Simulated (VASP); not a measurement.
# NiB15P16 (a cell with a defect) in VASP: relaxation of the atoms with PBE

Aim: the relaxation of the atoms of NiB15P16 (a cell with a defect) with PBE.

Program: VASP 6.6.1. These are calculated values, not measurements. Logs are shortened: lines on timing, memory, paths and dates and some standing lists are left out, and cuts for length are marked.

## 1. The cell of the first run

The cell holds a defect, 32 atoms: a = 7.878 Å, b = 7.878 Å, c = 7.878 Å, α = 109.47°, β = 109.47°, γ = 109.47°.

## 2. Relaxation of the atoms, PBE, collinear spin, ferromagnetic start

Input file INCAR:

```
ALGO     = Normal         # electronic algorithm
EDIFF    = 1E-6           # SCF threshold, eV
EDIFFG   = -0.025         # ionic threshold
ENCUT    = 520            # plane-wave cutoff, eV
GGA      = PE             # functional
IBRION   = 2              # ionic algorithm
ISIF     = 2              # what is computed and relaxed
ISMEAR   = 0              # smearing method
ISPIN    = 2              # spin polarisation
KPAR     = 2            
LASPH    = T              # aspherical terms in the spheres
LCHARG   = F              # write CHGCAR
LMAXMIX  = 4              # l up to which the mixer works
LORBIT   = 11             # projections on sites
LREAL    = Auto         
LWAVE    = F              # write WAVECAR
MAGMOM   = 2 0 0 0 0 0 0 0 0 0 0 0 0 0 0 0 0 0 0 0 0 0 0 0 0 0 0 0 0 0 0 0 # initial moments
NELM     = 150            # most SCF steps
NSW      = 65             # ionic steps
PREC     = Accurate       # precision mode
SIGMA    = 0.01           # smearing width, eV
```

Input file KPOINTS:

```
Automatic mesh
0
Gamma
  2 2 2
  0.5 0.5 0.5
```

Input file POSCAR:

```
NiB15P16
1.0
   -4.5481927936      4.5481927936     -4.5481927936
    4.5481927936     -4.5481927936     -4.5481927936
   -4.5481927936     -4.5481927936      4.5481927936
Ni B P
1 15 16
Direct
    0.0000000000      0.2500000000      0.7500000000
    0.7500000000      0.2500000000      1.0000000000
    0.5000000000      0.2500000000      0.2500000000
    0.2500000000      0.0000000000      0.7500000000
    0.2500000000      0.2500000000      0.5000000000
    1.0000000000      1.0000000000      1.0000000000
    0.7500000000      0.0000000000      0.2500000000
    0.5000000000      0.7500000000      0.7500000000
    0.5000000000      0.0000000000      0.5000000000
    0.2500000000      0.7500000000      1.0000000000
    0.0000000000      0.7500000000      0.2500000000
    0.7500000000      0.5000000000      0.7500000000
    0.7500000000      0.7500000000      0.5000000000
    0.5000000000      0.5000000000      1.0000000000
    0.2500000000      0.5000000000      0.2500000000
    0.0000000000      0.5000000000      0.5000000000
    0.0000000000      0.5000000000      0.7500000000
    0.7500000000      0.5000000000      0.0000000000
    0.5000000000      0.5000000000      0.2500000000
    0.2500000000      0.2500000000      0.7500000000
    0.2500000000      0.5000000000      0.5000000000
    0.0000000000      0.2500000000      0.0000000000
    0.7500000000      0.2500000000      0.2500000000
    0.5000000000      0.0000000000      0.7500000000
    0.5000000000      0.2500000000      0.5000000000
    0.2500000000      0.0000000000      0.0000000000
    0.0000000000      0.0000000000      0.2500000000
    0.7500000000      0.7500000000      0.7500000000
    0.7500000000      0.0000000000      0.5000000000
    0.5000000000      0.7500000000      0.0000000000
    0.2500000000      0.7500000000      0.2500000000
    0.0000000000      0.7500000000      0.5000000000
```

Potentials or basis: VASP PAW PBE potentials, release 64 (Ni, B, P).

Command:

```
$ cat potpaw_PBE.64/Ni/POTCAR potpaw_PBE.64/B/POTCAR potpaw_PBE.64/P/POTCAR > POTCAR
$ mpirun -np 4 vasp_std > vasp.out
```

OUTCAR:

```text
EDIFF = 1E-6
   EDIFFG = -0.025
   ENCUT = 520
   GGA = PE
   IBRION = 2
   ISIF = 2
   ISMEAR = 0
   ISPIN = 2
   LASPH = T
   LORBIT = 11
   LREAL = Auto
   NELM = 150
   NSW = 65
   PREC = Accurate

 ion  position               nearest neighbor table
   1  0.000  0.250  0.750-  17 1.97  20 1.97  22 1.97  29 1.97
   2  0.750  0.250  0.000-  18 1.97  22 1.97  23 1.97  24 1.97
   3  0.500  0.250  0.250-  19 1.97  23 1.97  25 1.97  26 1.97
   4  0.250  0.000  0.750-  20 1.97  24 1.97  26 1.97  32 1.97
   5  0.250  0.250  0.500-  20 1.97  21 1.97  25 1.97  27 1.97
   6  0.000  0.000  0.000-  22 1.97  26 1.97  27 1.97  28 1.97
[... 24 lines left out ...]
  31  0.250  0.750  0.250-   9 1.97  10 1.97  11 1.97  15 1.97
  32  0.000  0.750  0.500-   4 1.97  11 1.97  13 1.97  16 1.97

  LATTYP: Found a body centered cubic cell.
 ALAT       =     9.0963855872

  Lattice vectors:

 A1 = (  -4.5481927936,   4.5481927936,  -4.5481927936)
 A2 = (   4.5481927936,  -4.5481927936,  -4.5481927936)
 A3 = (  -4.5481927936,  -4.5481927936,   4.5481927936)

Analysis of symmetry for initial positions (statically):
=====================================================================
 Subroutine PRICEL returns:
 Original cell was already a primitive cell.

 Routine SETGRP: Setting up the symmetry group for a
 body centered cubic supercell.

 Subroutine GETGRP returns: Found 24 space group operations
 (whereof  2 operations were pure point group operations)
 out of a pool of 48 trial point group operations.

The static configuration has the point symmetry C_1h.
 The point group associated with its full space group is T_d .

Analysis of symmetry for dynamics (positions and initial velocities):
=====================================================================
 Subroutine PRICEL returns:
 Original cell was already a primitive cell.

 Routine SETGRP: Setting up the symmetry group for a
 body centered cubic supercell.

 Subroutine GETGRP returns: Found 24 space group operations
 (whereof  2 operations were pure point group operations)
 out of a pool of 48 trial point group operations.

The dynamic configuration has the point symmetry C_1h.
 The point group associated with its full space group is T_d .

Analysis of structural, dynamic, and magnetic symmetry:
=====================================================================
 Subroutine PRICEL returns:
 Original cell was already a primitive cell.

 Routine SETGRP: Setting up the symmetry group for a
 body centered cubic supercell.

 Subroutine GETGRP returns: Found 24 space group operations
 (whereof  2 operations were pure point group operations)
 out of a pool of 48 trial point group operations.

The overall configuration has the point symmetry C_1h.
 The point group associated with its full space group is T_d .

 Subroutine INISYM returns: Found 24 space group operations
 (whereof  2 operations are pure point group operations),
 and found     1 'primitive' translations

----------------------------------------------------------------------------------------

                                     Primitive cell

  volume of cell :     376.3367

  direct lattice vectors                    reciprocal lattice vectors
    -4.548192794  4.548192794 -4.548192794    -0.109933774  0.000000000 -0.109933774
     4.548192794 -4.548192794 -4.548192794     0.000000000 -0.109933774 -0.109933774
    -4.548192794 -4.548192794  4.548192794    -0.109933774 -0.109933774  0.000000000

  length of vectors
     7.877701001  7.877701001  7.877701001     0.155469835  0.155469835  0.155469835

  position of ions in fractional coordinates (direct lattice)
     0.000000000  0.250000000  0.750000000
[... 94 lines left out ...]
            Coordinates               Weight
  0.250000  0.250000  0.250000      2.000000
 -0.250000  0.250000  0.250000      6.000000
   k-points           NKPTS =      2   k-points in BZ     NKDIM =      2   number of bands    NBANDS=     86
   number of dos      NEDOS =    301   number of ions     NIONS =     32
   total plane-waves  NPLWV = 216000
   dimension x,y,z NGX =    60 NGY =   60 NGZ =   60
   dimension x,y,z NGXF=   120 NGYF=  120 NGZF=  120
   ions per type =               1  15  16
   NGX,Y,Z   is equivalent  to a cutoff of  12.66, 12.66, 12.66 a.u.
   NGXF,Y,Z  is equivalent  to a cutoff of  25.32, 25.32, 25.32 a.u.
 SYSTEM =  unknown system
   PREC   = accura    normal or accurate (medium, high low for compatibility)
   ISTART =      0    job   : 0-new  1-cont  2-samecut
   ICHARG =      2    charge: 1-file 2-atom 10-const
   ISPIN  =      2    spin polarized calculation?
   LNONCOLLINEAR =      F non collinear calculations
   LSORBIT =      F    spin-orbit coupling
   LASPH  =      T    aspherical Exc in radial PAW
   ENCUT  =  520.0 eV  38.22 Ry    6.18 a.u.  14.65 14.65 14.65*2*pi/ulx,y,z
   NELM   =    150;   NELMIN=  2; NELMDL= -5     # of ELM steps
   EDIFF  = 0.1E-05   stopping-criterion for ELM
   LREAL  =      T    real-space projection
   EDIFFG = -.3E-01   stopping-criterion for IOM
   NSW    =     65    number of steps for IOM
   IBRION =      2    ionic relax: 0-MD 1-quasi-New 2-CG
   NFREE  =      1    steps in history (QN), initial steepest desc. (CG)
   ISIF   =      2    stress and relaxation
   ISYM   =      2    0-nonsym 1-usesym 2-fastsym
   POTIM  = 0.5000    time-step for ionic-motion
   TEBEG  =    0.0;   TEEND  =   0.0 temperature during run
   PSTRESS=    0.0 pullay stress
   NELECT =     135.0000    total number of electrons
   NUPDOWN=      -1.0000    fix difference up-down
   EMIN   =  10.00;   EMAX   =-10.00  energy-range for DOS
   EFERMI =   0.00;   METHOD = LEGACY
   ISMEAR =     0;   SIGMA  =   0.01  broadening in eV -4-tet -1-fermi 0-gaus
   EFERMI_NEDOS =   21; number of points for ismear=-14 and -15
   IALGO  =     38    algorithm
   IMIX   =      4    mixing-type and parameters
     AMIX     =   0.40;   BMIX     =  1.00
     AMIX_MAG =   1.60;   BMIX_MAG =  1.00
  volume/ion in A,a.u.               =      11.76        79.36
  Fermi-wavevector in a.u.,A,eV,Ry     =   1.163217  2.198160 18.409671  1.353073
  Thomas-Fermi vector in A             =   2.299769
   LORBIT       =     11    0 simple, 1 ext, 2 COOP (PROOUT), +10 PAW based schemes
   GGA     = PE    functional components
   LHFCALC =     F    Hartree Fock is set to
   AEXX    =    0.0000 exact exchange contribution
   IVDW    =     0    specifies the selected vdW correction
   LEPSILON=     F    determine dielectric tensor
   LRPA    =     F    only Hartree local field effects (RPA)
 conjugate gradient relaxation of ions
 spin polarized calculation
 Gauss-broadening in eV      SIGMA  =   0.01
  energy-cutoff  :      520.00
  volume of cell :      376.34
 maximum number of plane-waves:     10168
 NGX is ok and might be reduce to    60
   NGX = 29   NGY = 29   NGZ = 29

--------------------------------------- Ionic step        1  -------------------------------------------

 number of electron     135.0000023 magnetization       3.0007978

 Free energy of the ion-electron system (eV)
  ---------------------------------------------------
  ext. energy  EPLUGINS =         0.00000000
  ---------------------------------------------------
  free energy    TOTEN  =      -201.72682114 eV

  energy without entropy =     -201.72682114  energy(sigma->0) =     -201.72682114

------------------------ aborting loop because EDIFF is reached ----------------------------------------

  FORCE on cell =-STRESS in cart. coord.  units (eV):
  Direction    XX          YY          ZZ          XY          YZ          ZX
  --------------------------------------------------------------------------------------
  -------------------------------------------------------------------------------------
  Total       11.4583755     11.4583755     11.4583755      0.0000000      0.0000000      0.0000000
  in kB       48.7817125     48.7817125     48.7817125      0.0000000      0.0000000      0.0000000
  external PRESSURE =      48.7817125 kB  Pullay stress =       0.0000000 kB
[... 449 lines left out ...]
--------------------------------------- Ionic step        8  -------------------------------------------

 number of electron     135.0000014 magnetization       3.0000002

 Free energy of the ion-electron system (eV)
  ---------------------------------------------------
  ext. energy  EPLUGINS =         0.00000000
  ---------------------------------------------------
  free energy    TOTEN  =      -202.88935503 eV

  energy without entropy =     -202.88935503  energy(sigma->0) =     -202.88935503

 E-fermi :   7.7814     XC(G=0): -10.9708

 val. band max:        7.7214096425   @ k =   0.2500   0.2500   0.2500
 cond. band min:       7.8316194758   @ k =  -0.2500   0.2500   0.2500
 fundamental gap:      0.1102098333
 Fermi energy:         7.7814295482

 spin component 1

 k-point     1 :       0.2500    0.2500    0.2500
  band No.  band energies     occupation
      1      -6.9217      1.00000
      2      -6.9217      1.00000
      3      -6.9217      1.00000
      4      -6.5836      1.00000
      5      -4.3794      1.00000
      6      -4.3794      1.00000
[... 153 lines left out ...]
     78      11.0415      0.00000
     79      11.1549      0.00000
 Fermi energy:         7.7814295482

 spin component 2

 k-point     1 :       0.2500    0.2500    0.2500
  band No.  band energies     occupation
      1      -6.8573      1.00000
      2      -6.8573      1.00000
      3      -6.8573      1.00000
      4      -6.4641      1.00000
      5      -4.2903      1.00000
      6      -4.2903      1.00000
[... 153 lines left out ...]
     78      11.1181      0.00000
     79      11.2328      0.00000
 [bands above 79 left out]

------------------------ aborting loop because EDIFF is reached ----------------------------------------

  FORCE on cell =-STRESS in cart. coord.  units (eV):
  Direction    XX          YY          ZZ          XY          YZ          ZX
  --------------------------------------------------------------------------------------
  -------------------------------------------------------------------------------------
  Total        8.7667603      8.7667603      8.7667603      0.0000000      0.0000000      0.0000000
  in kB       37.3227061     37.3227061     37.3227061      0.0000000      0.0000000      0.0000000
  external PRESSURE =      37.3227061 kB  Pullay stress =       0.0000000 kB
[... 47 lines left out ...]
  FREE ENERGIE OF THE ION-ELECTRON SYSTEM (eV)
  ---------------------------------------------------
  free  energy   TOTEN  =      -202.8893550300 eV

  energy  without entropy=     -202.8893550300  energy(sigma->0) =     -202.88935503

 reached required accuracy - stopping structural energy minimisation

 total charge

# of ion       s       p       d       tot
------------------------------------------
    1        0.610   0.680   8.428   9.718
    2        0.671   1.270   0.000   1.941
    3        0.672   1.296   0.000   1.968
    4        0.671   1.270   0.000   1.941
    5        0.671   1.270   0.000   1.941
    6        0.671   1.270   0.000   1.941
[... 24 lines left out ...]
   31        0.994   1.573   0.000   2.567
   32        0.994   1.573   0.000   2.567
--------------------------------------------------
tot         26.620  44.991   8.428  80.040

 magnetization (x)

# of ion       s       p       d       tot
------------------------------------------
    1        0.005   0.245   0.708   0.958
    2        0.002   0.014   0.000   0.016
    3        0.005   0.022   0.000   0.028
    4        0.002   0.014   0.000   0.016
    5        0.002   0.014   0.000   0.016
    6        0.002   0.014   0.000   0.016
[... 24 lines left out ...]
   31        0.003   0.019   0.000   0.022
   32        0.003   0.019   0.000   0.022
--------------------------------------------------
tot          0.118   1.193   0.708   2.019
```

Run time: 4.4 min. Hardware: 4 MPI ranks of Intel Xeon 6975P-C (Granite Rapids), shared host; peak memory 0.47 GiB.

What came out:

| Item | Value |
| --- | --- |
| Free energy | -202.8894 eV |
| Energy gained by relaxing | 36.3 meV/atom |
| Ionic steps | 8 |
| Pressure after relaxing | 3.7 GPa |
| Largest force after relaxing | 0.016 eV/Å |
| Band gap on the k mesh | 0.11 eV |
| Net moment | 3.00 μB per cell |
| Site moments | Ni +0.96; B +0.02, +0.03 (each value once); P +0.13, +0.02 (each value once) μB |
| Valence electrons inside the program's atomic spheres | Ni 9.72; B 1.94, 1.97 (each value once); P 2.58, 2.57 (each value once) |

Forces on the atoms (eV/Å):
```
Ni   0.000  0.000  0.000
B   -0.016  0.003 -0.003
B    0.000  0.000  0.000
B    0.003 -0.003 -0.016
B   -0.016 -0.003  0.003
B    0.003 -0.016 -0.003
B   -0.003 -0.003  0.016
B    0.000  0.000  0.000
B   -0.003  0.016 -0.003
B    0.016  0.003  0.003
B    0.000  0.000  0.000
B   -0.003  0.003 -0.016
B    0.016 -0.003 -0.003
B    0.003  0.016  0.003
B    0.003  0.003  0.016
B   -0.003 -0.016  0.003
P   -0.003  0.003  0.003
P   -0.006  0.000 -0.006
P    0.000  0.006  0.006
P    0.003 -0.003  0.003
P   -0.006 -0.006  0.000
P    0.003  0.003 -0.003
P    0.000 -0.006  0.006
P   -0.006  0.006  0.000
P    0.000  0.006 -0.006
P    0.000 -0.006 -0.006
P   -0.006  0.000  0.006
P    0.006 -0.006  0.000
P   -0.003 -0.003 -0.003
P    0.006  0.006  0.000
P    0.006  0.000  0.006
P    0.006  0.000 -0.006
```

The path:
```
step  energy change (eV)  largest force (eV/Å)  pressure (GPa)
   1              0.0000                3.8149            4.88
   2             -1.0012                0.7844            3.76
   3             -1.0535                0.4492            3.83
   4             -1.1539                0.1261            3.76
   5             -1.1570                0.1146            3.74
   6             -1.1617                0.0407            3.72
   7             -1.1618                0.0314            3.74
   8             -1.1625                0.0163            3.73
```

Final structure:
```yaml
crystal:
  lattice:
    - [-4.54819, 4.54819, -4.54819]
    - [4.54819, -4.54819, -4.54819]
    - [-4.54819, -4.54819, 4.54819]
  atoms:
    - { symbol: Ni, position: [0.00000, 0.25000, 0.75000] }
    - { symbol: B, position: [0.74744, 0.25000, 0.00279] }
    - { symbol: B, position: [0.50000, 0.25000, 0.25000] }
    - { symbol: B, position: [0.25279, 0.99744, 0.75000] }
    - { symbol: B, position: [0.25279, 0.25000, 0.49744] }
    - { symbol: B, position: [0.00000, 0.99744, 0.00279] }
    - { symbol: B, position: [0.74721, 0.99721, 0.24464] }
    - { symbol: B, position: [0.50000, 0.75000, 0.75000] }
    - { symbol: B, position: [0.49464, 0.99721, 0.49721] }
    - { symbol: B, position: [0.25256, 0.75536, 0.00256] }
    - { symbol: B, position: [0.00000, 0.75000, 0.25000] }
    - { symbol: B, position: [0.74744, 0.50279, 0.75000] }
    - { symbol: B, position: [0.74721, 0.74464, 0.49721] }
    - { symbol: B, position: [0.50536, 0.50256, 0.00256] }
    - { symbol: B, position: [0.25256, 0.50256, 0.25536] }
    - { symbol: B, position: [0.00000, 0.50279, 0.49744] }
    - { symbol: P, position: [0.00000, 0.52041, 0.75000] }
    - { symbol: P, position: [0.75320, 0.50165, 0.00165] }
    - { symbol: P, position: [0.49845, 0.49680, 0.24845] }
    - { symbol: P, position: [0.27041, 0.25000, 0.75000] }
    - { symbol: P, position: [0.25165, 0.50165, 0.50320] }
    - { symbol: P, position: [0.00000, 0.25000, 0.02041] }
    - { symbol: P, position: [0.74835, 0.25000, 0.25155] }
    - { symbol: P, position: [0.50155, 0.99835, 0.75000] }
    - { symbol: P, position: [0.50155, 0.25000, 0.49835] }
    - { symbol: P, position: [0.25165, 0.00320, 0.00165] }
    - { symbol: P, position: [0.00000, 0.99835, 0.25155] }
    - { symbol: P, position: [0.74835, 0.75155, 0.75000] }
    - { symbol: P, position: [0.72959, 0.97959, 0.47959] }
    - { symbol: P, position: [0.49845, 0.74845, 0.99680] }
    - { symbol: P, position: [0.24680, 0.74845, 0.24845] }
    - { symbol: P, position: [0.00000, 0.75155, 0.49835] }
```
